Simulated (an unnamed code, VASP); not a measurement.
# Ge (Germanium): VASP beside the unnamed code, part 4 of 4

Aim: how closely do two programs agree when they are given the same cell, functional and k mesh? The cell is taken from a series of runs on this material, whose earlier steps may have relaxed, scaled, displaced or heated it; both programs get it as it stands.

VASP 6.6.1 and the unnamed code.

So far. Step 6 (VASP: single point, r2SCAN, spin-orbit coupling, pair 2): The run ends at a pressure of 1.73 GPa, with forces up to 0.0035 eV/Å.

## Step 8: VASP: single point, r2SCAN, spin-orbit coupling, pair 3

Level of this step: r2SCAN, spin-orbit coupling; plane waves and PAW (Ge_d) (VASP).

A single point takes one fixed geometry, so differences don't come from the geometry; what else differs is listed under the comparison. The cell compared in this pair holds 44.85 Å³, against 44.48 Å³ for the pair before.

INCAR reads:

```
SYSTEM = Ge
PREC = Accurate
ENCUT = 450
EDIFF = 1E-06
NELM = 200
ISMEAR = 0
SIGMA = 0.01
LREAL = .FALSE.
ALGO = Normal
METAGGA = R2SCAN
LASPH = .TRUE.
LNONCOLLINEAR = .TRUE.
MAGMOM = 0 0 0 0 0 0
NBANDS = 40
GGA_COMPAT = .FALSE.
LSORBIT = .TRUE.
LORBIT = 11
LWAVE = .FALSE.
LCHARG = .FALSE.
ISIF = 2
EFERMI = MIDGAP
LMIXTAU = .TRUE.
KPAR = 2
```

POSCAR reads:

```
Ge
1.0
    0.0253912074      2.8326902124      2.8326902124
    2.8326902124      0.0253912074      2.8326902124
    2.8326902124      2.8326902124      0.0253912074
Ge
2
Direct
    0.5005501261      0.5005501261      0.5005501261
    0.7494498739      0.7494498739      0.7494498739
```

KPOINTS reads:

```
Automatic mesh
0
Gamma
8 8 8
0 0 0
```

PAW data sets: Ge_d (PBE family, release 64).

Command:

```console
$ mpirun -np 2 vasp_ncl
```

Numbers of over 12 decimals in the logs are rounded to 6 here.

What it wrote:

```text
[... set-up lines as in an earlier step ...]
 entering main loop
       N       E                     dE             d eps       ncg     rms          rms(c)
DAV:   1     0.239649933242E+03    0.23965E+03   -0.12906E+04  6592   0.369E+03
DAV:   2     0.168199994606E+02   -0.22283E+03   -0.21334E+03  5200   0.836E+02
DAV:   3    -0.277829739482E+02   -0.44603E+02   -0.44126E+02  5784   0.197E+02
DAV:   4    -0.303818402493E+02   -0.25989E+01   -0.25955E+01  6056   0.562E+01
[...]
DAV:  16    -0.277424346097E+02   -0.91439E-05   -0.12796E-06  4600   0.132E-02    0.106E-03
DAV:  17    -0.277424372916E+02   -0.26820E-05   -0.27333E-07  4104   0.560E-03    0.431E-04
DAV:  18    -0.277424380145E+02   -0.72285E-06   -0.22389E-07  3736   0.525E-03
   1 F= -.27742438E+02 E0= -.27742438E+02  d E =-.875766E-93  mag=    -0.0000     0.0000    -0.0000
```

From OUTCAR (step 8):

```text
  Total        0.3011351      0.3011351      0.3011351     -0.1749820     -0.1749820     -0.1749820
  in kB       10.7577992     10.7577992     10.7577992     -6.2510856     -6.2510856     -6.2510856
  external PRESSURE =      10.7577992 kB  Pullay stress =       0.0000000 kB

 POSITION                                       TOTAL-FORCE (eV/Angst)
 -----------------------------------------------------------------------------------
      2.84852      2.84852      2.84852         0.002501      0.002501      0.002501
      4.26495      4.26495      4.26495        -0.002501     -0.002501     -0.002501
 -----------------------------------------------------------------------------------
    total drift:                               -0.000000     -0.000000     -0.000000

  FREE ENERGIE OF THE ION-ELECTRON SYSTEM (eV)
  ---------------------------------------------------
  free  energy   TOTEN  =       -27.7424380145 eV

  energy  without entropy=      -27.7424380145  energy(sigma->0) =      -27.74243801

 magnetization (x)
# of ion       s       p       d       tot
------------------------------------------
    1        0.000   0.000  -0.000   0.000
    2        0.000   0.000  -0.000   0.000
--------------------------------------------------
tot          0.000   0.000  -0.000   0.000

 magnetization (y)
# of ion       s       p       d       tot
------------------------------------------
    1        0.000  -0.000   0.000  -0.000
    2       -0.000  -0.000   0.000  -0.000
--------------------------------------------------
tot         -0.000  -0.000   0.000  -0.000

 magnetization (z)
# of ion       s       p       d       tot
------------------------------------------
    1        0.000   0.000  -0.000   0.000
    2        0.000  -0.000  -0.000   0.000
--------------------------------------------------
tot          0.000  -0.000  -0.000   0.000

[... 1 part as in an earlier step ...]

[... 2 further parts left out ...]
[key lines of the parts left out:]
E-fermi :   5.1763
```

The run ends at a pressure of 1.08 GPa, with forces up to 0.0043 eV/Å.

## Step 9: unnamed code: single point, r2SCAN, spin-orbit coupling, pair 3

The same cell, functional, mesh and smearing now go to the unnamed code, which takes its cutoff from its data sets.

The cell is taken from a series of runs on this material, whose earlier steps may have relaxed, scaled, displaced or heated it; both programs get it as it stands.

input.yaml reads:

```yaml
crystal:
  lattice:
    - [0.0253912074, 2.8326902124, 2.8326902124]
    - [2.8326902124, 0.0253912074, 2.8326902124]
    - [2.8326902124, 2.8326902124, 0.0253912074]
  atoms:
    - { symbol: Ge, position: [0.5005501261, 0.5005501261, 0.5005501261] }
    - { symbol: Ge, position: [0.7494498739, 0.7494498739, 0.7494498739] }
kpoints:
  mp_grid: { grid: [8, 8, 8] }
hamiltonian:
  xc: r2scan
  pseudopotentials: { kind: paw_fr, paw: { folder: soft_1 } }
scf:
  occupations: { method: gaussian, width: 0.01 }
  n_extra_bands: 16
output:
  eigenvalues: true
  eigenstates:
    kpoints:
      - [0.0, 0.0, 0.0]
      - [3.2329e-05, 0.003606693, 0.003606693]
      - [0.003606693, 3.2329e-05, 0.003606693]
      - [0.003606693, 0.003606693, 3.2329e-05]
      - [0.002573177, 0.002573177, 0.005100634]
      - [-0.002527457, 0.002527457, 0.0]
      - [0.002573177, 0.005100634, 0.002573177]
      - [-0.002527457, 0.0, 0.002527457]
      - [0.005100634, 0.002573177, 0.002573177]
      - [0.0, -0.002527457, 0.002527457]
      - [0.004183316, 0.004183316, 0.004183316]
      - [1.8665e-05, 1.8665e-05, 0.004145985]
      - [1.8665e-05, 0.004145985, 1.8665e-05]
      - [0.004145985, 1.8665e-05, 1.8665e-05]
      - [-3.2329e-05, -0.003606693, -0.003606693]
      - [-0.003606693, -3.2329e-05, -0.003606693]
      - [-0.003606693, -0.003606693, -3.2329e-05]
      - [-0.002573177, -0.002573177, -0.005100634]
      - [0.002527457, -0.002527457, 0.0]
      - [-0.002573177, -0.005100634, -0.002573177]
      - [0.002527457, 0.0, -0.002527457]
      - [-0.005100634, -0.002573177, -0.002573177]
      - [0.0, 0.002527457, -0.002527457]
      - [-0.004183316, -0.004183316, -0.004183316]
      - [-1.8665e-05, -1.8665e-05, -0.004145985]
      - [-1.8665e-05, -0.004145985, -1.8665e-05]
      - [-0.004145985, -1.8665e-05, -1.8665e-05]
      - [0.000121234, 0.013525099, 0.013525099]
      - [0.013525099, 0.000121234, 0.013525099]
      - [0.013525099, 0.013525099, 0.000121234]
      - [0.009649415, 0.009649415, 0.019127379]
      - [-0.009477964, 0.009477964, 0.0]
      - [0.009649415, 0.019127379, 0.009649415]
      - [-0.009477964, 0.0, 0.009477964]
      - [0.019127379, 0.009649415, 0.009649415]
      - [0.0, -0.009477964, 0.009477964]
      - [0.015687434, 0.015687434, 0.015687434]
      - [6.9995e-05, 6.9995e-05, 0.015547445]
      - [6.9995e-05, 0.015547445, 6.9995e-05]
      - [0.015547445, 6.9995e-05, 6.9995e-05]
      - [-0.000121234, -0.013525099, -0.013525099]
      - [-0.013525099, -0.000121234, -0.013525099]
      - [-0.013525099, -0.013525099, -0.000121234]
      - [-0.009649415, -0.009649415, -0.019127379]
      - [0.009477964, -0.009477964, 0.0]
      - [-0.009649415, -0.019127379, -0.009649415]
      - [0.009477964, 0.0, -0.009477964]
      - [-0.019127379, -0.009649415, -0.009649415]
      - [0.0, 0.009477964, -0.009477964]
      - [-0.015687434, -0.015687434, -0.015687434]
      - [-6.9995e-05, -6.9995e-05, -0.015547445]
      - [-6.9995e-05, -0.015547445, -6.9995e-05]
      - [-0.015547445, -6.9995e-05, -6.9995e-05]
      - [0.0, 0.5, 0.0]
      - [3.2329e-05, 0.503606693, 0.003606693]
      - [0.003606693, 0.500032329, 0.003606693]
      - [0.003606693, 0.503606693, 3.2329e-05]
      - [0.002573177, 0.502573177, 0.005100634]
      - [-0.002527457, 0.502527457, 0.0]
      - [0.002573177, 0.505100634, 0.002573177]
      - [-0.002527457, 0.5, 0.002527457]
      - [0.005100634, 0.502573177, 0.002573177]
      - [0.0, 0.497472543, 0.002527457]
      - [0.004183316, 0.504183316, 0.004183316]
      - [1.8665e-05, 0.500018665, 0.004145985]
      - [1.8665e-05, 0.504145985, 1.8665e-05]
      - [0.004145985, 0.500018665, 1.8665e-05]
      - [-3.2329e-05, 0.496393307, -0.003606693]
      - [-0.003606693, 0.499967671, -0.003606693]
      - [-0.003606693, 0.496393307, -3.2329e-05]
      - [-0.002573177, 0.497426823, -0.005100634]
      - [0.002527457, 0.497472543, 0.0]
      - [-0.002573177, 0.494899366, -0.002573177]
      - [0.002527457, 0.5, -0.002527457]
      - [-0.005100634, 0.497426823, -0.002573177]
      - [0.0, 0.502527457, -0.002527457]
      - [-0.004183316, 0.495816684, -0.004183316]
      - [-1.8665e-05, 0.499981335, -0.004145985]
      - [-1.8665e-05, 0.495854015, -1.8665e-05]
      - [-0.004145985, 0.499981335, -1.8665e-05]
      - [0.000121234, 0.513525099, 0.013525099]
      - [0.013525099, 0.500121234, 0.013525099]
      - [0.013525099, 0.513525099, 0.000121234]
      - [0.009649415, 0.509649415, 0.019127379]
      - [-0.009477964, 0.509477964, 0.0]
      - [0.009649415, 0.519127379, 0.009649415]
      - [-0.009477964, 0.5, 0.009477964]
      - [0.019127379, 0.509649415, 0.009649415]
      - [0.0, 0.490522036, 0.009477964]
      - [0.015687434, 0.515687434, 0.015687434]
      - [6.9995e-05, 0.500069995, 0.015547445]
      - [6.9995e-05, 0.515547445, 6.9995e-05]
      - [0.015547445, 0.500069995, 6.9995e-05]
      - [-0.000121234, 0.486474901, -0.013525099]
      - [-0.013525099, 0.499878766, -0.013525099]
      - [-0.013525099, 0.486474901, -0.000121234]
      - [-0.009649415, 0.490350585, -0.019127379]
      - [0.009477964, 0.490522036, 0.0]
      - [-0.009649415, 0.480872621, -0.009649415]
      - [0.009477964, 0.5, -0.009477964]
      - [-0.019127379, 0.490350585, -0.009649415]
      - [0.0, 0.509477964, -0.009477964]
      - [-0.015687434, 0.484312566, -0.015687434]
      - [-6.9995e-05, 0.499930005, -0.015547445]
      - [-6.9995e-05, 0.484452555, -6.9995e-05]
      - [-0.015547445, 0.499930005, -6.9995e-05]
      - [0.5, 0.5, 0.5]
      - [0.500032329, 0.503606693, 0.503606693]
      - [0.503606693, 0.500032329, 0.503606693]
      - [0.503606693, 0.503606693, 0.500032329]
      - [0.502573177, 0.502573177, 0.505100634]
      - [0.497472543, 0.502527457, 0.5]
      - [0.502573177, 0.505100634, 0.502573177]
      - [0.497472543, 0.5, 0.502527457]
      - [0.505100634, 0.502573177, 0.502573177]
      - [0.5, 0.497472543, 0.502527457]
      - [0.504183316, 0.504183316, 0.504183316]
      - [0.500018665, 0.500018665, 0.504145985]
      - [0.500018665, 0.504145985, 0.500018665]
      - [0.504145985, 0.500018665, 0.500018665]
      - [0.499967671, 0.496393307, 0.496393307]
      - [0.496393307, 0.499967671, 0.496393307]
      - [0.496393307, 0.496393307, 0.499967671]
      - [0.497426823, 0.497426823, 0.494899366]
      - [0.502527457, 0.497472543, 0.5]
      - [0.497426823, 0.494899366, 0.497426823]
      - [0.502527457, 0.5, 0.497472543]
      - [0.494899366, 0.497426823, 0.497426823]
      - [0.5, 0.502527457, 0.497472543]
      - [0.495816684, 0.495816684, 0.495816684]
      - [0.499981335, 0.499981335, 0.495854015]
      - [0.499981335, 0.495854015, 0.499981335]
      - [0.495854015, 0.499981335, 0.499981335]
      - [0.500121234, 0.513525099, 0.513525099]
      - [0.513525099, 0.500121234, 0.513525099]
      - [0.513525099, 0.513525099, 0.500121234]
      - [0.509649415, 0.509649415, 0.519127379]
      - [0.490522036, 0.509477964, 0.5]
      - [0.509649415, 0.519127379, 0.509649415]
      - [0.490522036, 0.5, 0.509477964]
      - [0.519127379, 0.509649415, 0.509649415]
      - [0.5, 0.490522036, 0.509477964]
      - [0.515687434, 0.515687434, 0.515687434]
      - [0.500069995, 0.500069995, 0.515547445]
      - [0.500069995, 0.515547445, 0.500069995]
      - [0.515547445, 0.500069995, 0.500069995]
      - [0.499878766, 0.486474901, 0.486474901]
      - [0.486474901, 0.499878766, 0.486474901]
      - [0.486474901, 0.486474901, 0.499878766]
      - [0.490350585, 0.490350585, 0.480872621]
      - [0.509477964, 0.490522036, 0.5]
      - [0.490350585, 0.480872621, 0.490350585]
      - [0.509477964, 0.5, 0.490522036]
      - [0.480872621, 0.490350585, 0.490350585]
      - [0.5, 0.509477964, 0.490522036]
      - [0.484312566, 0.484312566, 0.484312566]
      - [0.499930005, 0.499930005, 0.484452555]
      - [0.499930005, 0.484452555, 0.499930005]
      - [0.484452555, 0.499930005, 0.499930005]
      - [-0.000259498, 0.404480373, 0.404480373]
      - [-0.000227169, 0.408087066, 0.408087066]
      - [0.003347195, 0.404512702, 0.408087066]
      - [0.003347195, 0.408087066, 0.404512702]
      - [0.002313679, 0.40705355, 0.409581007]
      - [-0.002786955, 0.40700783, 0.404480373]
      - [0.002313679, 0.409581007, 0.40705355]
      - [-0.002786955, 0.404480373, 0.40700783]
      - [0.004841136, 0.40705355, 0.40705355]
      - [-0.000259498, 0.401952916, 0.40700783]
      - [0.003923818, 0.408663689, 0.408663689]
      - [-0.000240833, 0.404499038, 0.408626358]
      - [-0.000240833, 0.408626358, 0.404499038]
      - [0.003886487, 0.404499038, 0.404499038]
      - [-0.000291827, 0.40087368, 0.40087368]
      - [-0.003866191, 0.404448044, 0.40087368]
      - [-0.003866191, 0.40087368, 0.404448044]
      - [-0.002832675, 0.401907196, 0.399379738]
      - [0.002267959, 0.401952916, 0.404480373]
      - [-0.002832675, 0.399379738, 0.401907196]
      - [0.002267959, 0.404480373, 0.401952916]
      - [-0.005360133, 0.401907196, 0.401907196]
      - [-0.000259498, 0.40700783, 0.401952916]
      - [-0.004442814, 0.400297057, 0.400297057]
      - [-0.000278163, 0.404461708, 0.400334388]
      - [-0.000278163, 0.400334388, 0.404461708]
      - [-0.004405483, 0.404461708, 0.404461708]
      - [-0.000138264, 0.418005472, 0.418005472]
      - [0.013265601, 0.404601607, 0.418005472]
      - [0.013265601, 0.418005472, 0.404601607]
      - [0.009389917, 0.414129788, 0.423607752]
      - [-0.009737462, 0.413958337, 0.404480373]
      - [0.009389917, 0.423607752, 0.414129788]
      - [-0.009737462, 0.404480373, 0.413958337]
      - [0.018867881, 0.414129788, 0.414129788]
      - [-0.000259498, 0.395002409, 0.413958337]
      - [0.015427936, 0.420167807, 0.420167807]
      - [-0.000189504, 0.404550367, 0.420027818]
      - [-0.000189504, 0.420027818, 0.404550367]
      - [0.015287947, 0.404550367, 0.404550367]
      - [-0.000380732, 0.390955273, 0.390955273]
      - [-0.013784598, 0.404359139, 0.390955273]
      - [-0.013784598, 0.390955273, 0.404359139]
      - [-0.009908913, 0.394830958, 0.385352994]
      - [0.009218466, 0.395002409, 0.404480373]
      - [-0.009908913, 0.385352994, 0.394830958]
      - [0.009218466, 0.404480373, 0.395002409]
      - [-0.019386877, 0.394830958, 0.394830958]
      - [-0.000259498, 0.413958337, 0.395002409]
      - [-0.015946932, 0.388792939, 0.388792939]
      - [-0.000329493, 0.404410378, 0.388932928]
      - [-0.000329493, 0.388932928, 0.404410378]
      - [-0.015806943, 0.404410378, 0.404410378]
      - [0.0, 0.0, 0.0]
      - [3.2329e-05, 0.003606693, 0.003606693]
      - [0.003606693, 3.2329e-05, 0.003606693]
      - [0.003606693, 0.003606693, 3.2329e-05]
      - [0.002573177, 0.002573177, 0.005100634]
      - [-0.002527457, 0.002527457, 0.0]
      - [0.002573177, 0.005100634, 0.002573177]
      - [-0.002527457, 0.0, 0.002527457]
      - [0.005100634, 0.002573177, 0.002573177]
      - [0.0, -0.002527457, 0.002527457]
      - [0.004183316, 0.004183316, 0.004183316]
      - [1.8665e-05, 1.8665e-05, 0.004145985]
      - [1.8665e-05, 0.004145985, 1.8665e-05]
      - [0.004145985, 1.8665e-05, 1.8665e-05]
      - [-3.2329e-05, -0.003606693, -0.003606693]
      - [-0.003606693, -3.2329e-05, -0.003606693]
      - [-0.003606693, -0.003606693, -3.2329e-05]
      - [-0.002573177, -0.002573177, -0.005100634]
      - [0.002527457, -0.002527457, 0.0]
      - [-0.002573177, -0.005100634, -0.002573177]
      - [0.002527457, 0.0, -0.002527457]
      - [-0.005100634, -0.002573177, -0.002573177]
      - [0.0, 0.002527457, -0.002527457]
      - [-0.004183316, -0.004183316, -0.004183316]
      - [-1.8665e-05, -1.8665e-05, -0.004145985]
      - [-1.8665e-05, -0.004145985, -1.8665e-05]
      - [-0.004145985, -1.8665e-05, -1.8665e-05]
      - [0.000121234, 0.013525099, 0.013525099]
      - [0.013525099, 0.000121234, 0.013525099]
      - [0.013525099, 0.013525099, 0.000121234]
      - [0.009649415, 0.009649415, 0.019127379]
      - [-0.009477964, 0.009477964, 0.0]
      - [0.009649415, 0.019127379, 0.009649415]
      - [-0.009477964, 0.0, 0.009477964]
      - [0.019127379, 0.009649415, 0.009649415]
      - [0.0, -0.009477964, 0.009477964]
      - [0.015687434, 0.015687434, 0.015687434]
      - [6.9995e-05, 6.9995e-05, 0.015547445]
      - [6.9995e-05, 0.015547445, 6.9995e-05]
      - [0.015547445, 6.9995e-05, 6.9995e-05]
      - [-0.000121234, -0.013525099, -0.013525099]
      - [-0.013525099, -0.000121234, -0.013525099]
      - [-0.013525099, -0.013525099, -0.000121234]
      - [-0.009649415, -0.009649415, -0.019127379]
      - [0.009477964, -0.009477964, 0.0]
      - [-0.009649415, -0.019127379, -0.009649415]
      - [0.009477964, 0.0, -0.009477964]
      - [-0.019127379, -0.009649415, -0.009649415]
      - [0.0, 0.009477964, -0.009477964]
      - [-0.015687434, -0.015687434, -0.015687434]
      - [-6.9995e-05, -6.9995e-05, -0.015547445]
      - [-6.9995e-05, -0.015547445, -6.9995e-05]
      - [-0.015547445, -6.9995e-05, -6.9995e-05]
magnetization:
  noncollinear: true
  spin_orbit: true
checkpoint:
  read: start.run
  write: ck
  compress: false
  write_wavefunctions: false
  write_every: 100000
```

Command:

```console
$ dft run input.yaml --threads 4 --pin off --max-ram 9216MiB --backend cpu --events-out ev --progress --plain --runs-dir out
```

What it wrote:

```text
[...]
Crystal: 2 atoms, lattice volume = 44.849 Å³
Basis set: ecut = 500 eV, 1145 PW (Γ), exchange–correlation on 120×120×120 points (64 copies of the dense FFT grid, shifted against one another)
Bands: 44, of which v1, the nominal top of the filled ones, is band 28 counted from 1 (27 counted from 0)
Symmetry: 12 space group operations + 12 with time reversal
[...]
k-point 0: bands = [... 24 lower, 8.5410, 8.5410, 8.6103, 8.6103, 8.9999, 8.9999, 11.0521, 11.0521, ... 12 higher]
  k-point 1: bands = [... 24 lower, 7.9949, 7.9949, 8.2048, 8.2048, 9.8121, 9.8121, 11.5827, 11.5827, ... 12 higher]
  k-point 2: bands = [... 24 lower, 7.4119, 7.4119, 7.6110, 7.6110, 9.4237, 9.4237, 12.2677, 12.2677, ... 12 higher]
  k-point 64: bands = [... 24 lower, 6.9579, 6.9579, 7.1424, 7.1424, 9.1244, 9.1244, 12.4981, 12.4981, ... 12 higher]
[key lines of the parts left out:]
SCF converged after 2 iterations
Magnetization: |M| = 0.0000 μB,  M = (+0.0000, +0.0000, +0.0000) μB
Free energy (F): -8600.351491 eV
Fermi energy:    8.765805 eV
```

The job ended after 34 s (4 threads of Intel Xeon at 2.70GHz, shared host; peak memory 0.98 GiB).

## Step 10: Differences

Both answers:

| quantity | unnamed code | VASP | difference |
| --- | --- | --- | --- |
| gap on the k mesh (eV) | 0.311 | 0.286 | +0.025 |

A gap on the mesh is an upper bound, since the band edges may lie between its points.

## Step 11: Outcome

```json
{
  "difference in gap on the k mesh (single point, r2SCAN, spin-orbit coupling, pair 1)": "0.026 eV",
  "difference in gap on the k mesh (single point, r2SCAN, spin-orbit coupling, pair 2)": "0.026 eV",
  "difference in gap on the k mesh (single point, r2SCAN, spin-orbit coupling, pair 3)": "0.025 eV"
}
```

In words: The difference in gap on the k mesh is 0.026 eV (single point, r2SCAN, spin-orbit coupling, pair 1), within the 0.08 eV picked in this series as the mark of a large difference. How closely two codes agree says nothing of how well the functional describes the real material.

[Lines on the potential files, build, host, timing and source positions are cut from VASP's logs without a mark.]

[Logs are printed without paths, hosts, clocks, repeated set-up lines and the standing remarks that a program may print on its own settings, such as how far it seeks lower states.]

[Hosts, paths, dates, database ids (printed as entryN), source tags and the programs' standing remarks are cut or masked in the printed files.]

[VASP runs that did not converge can be left out without a line of their own.]
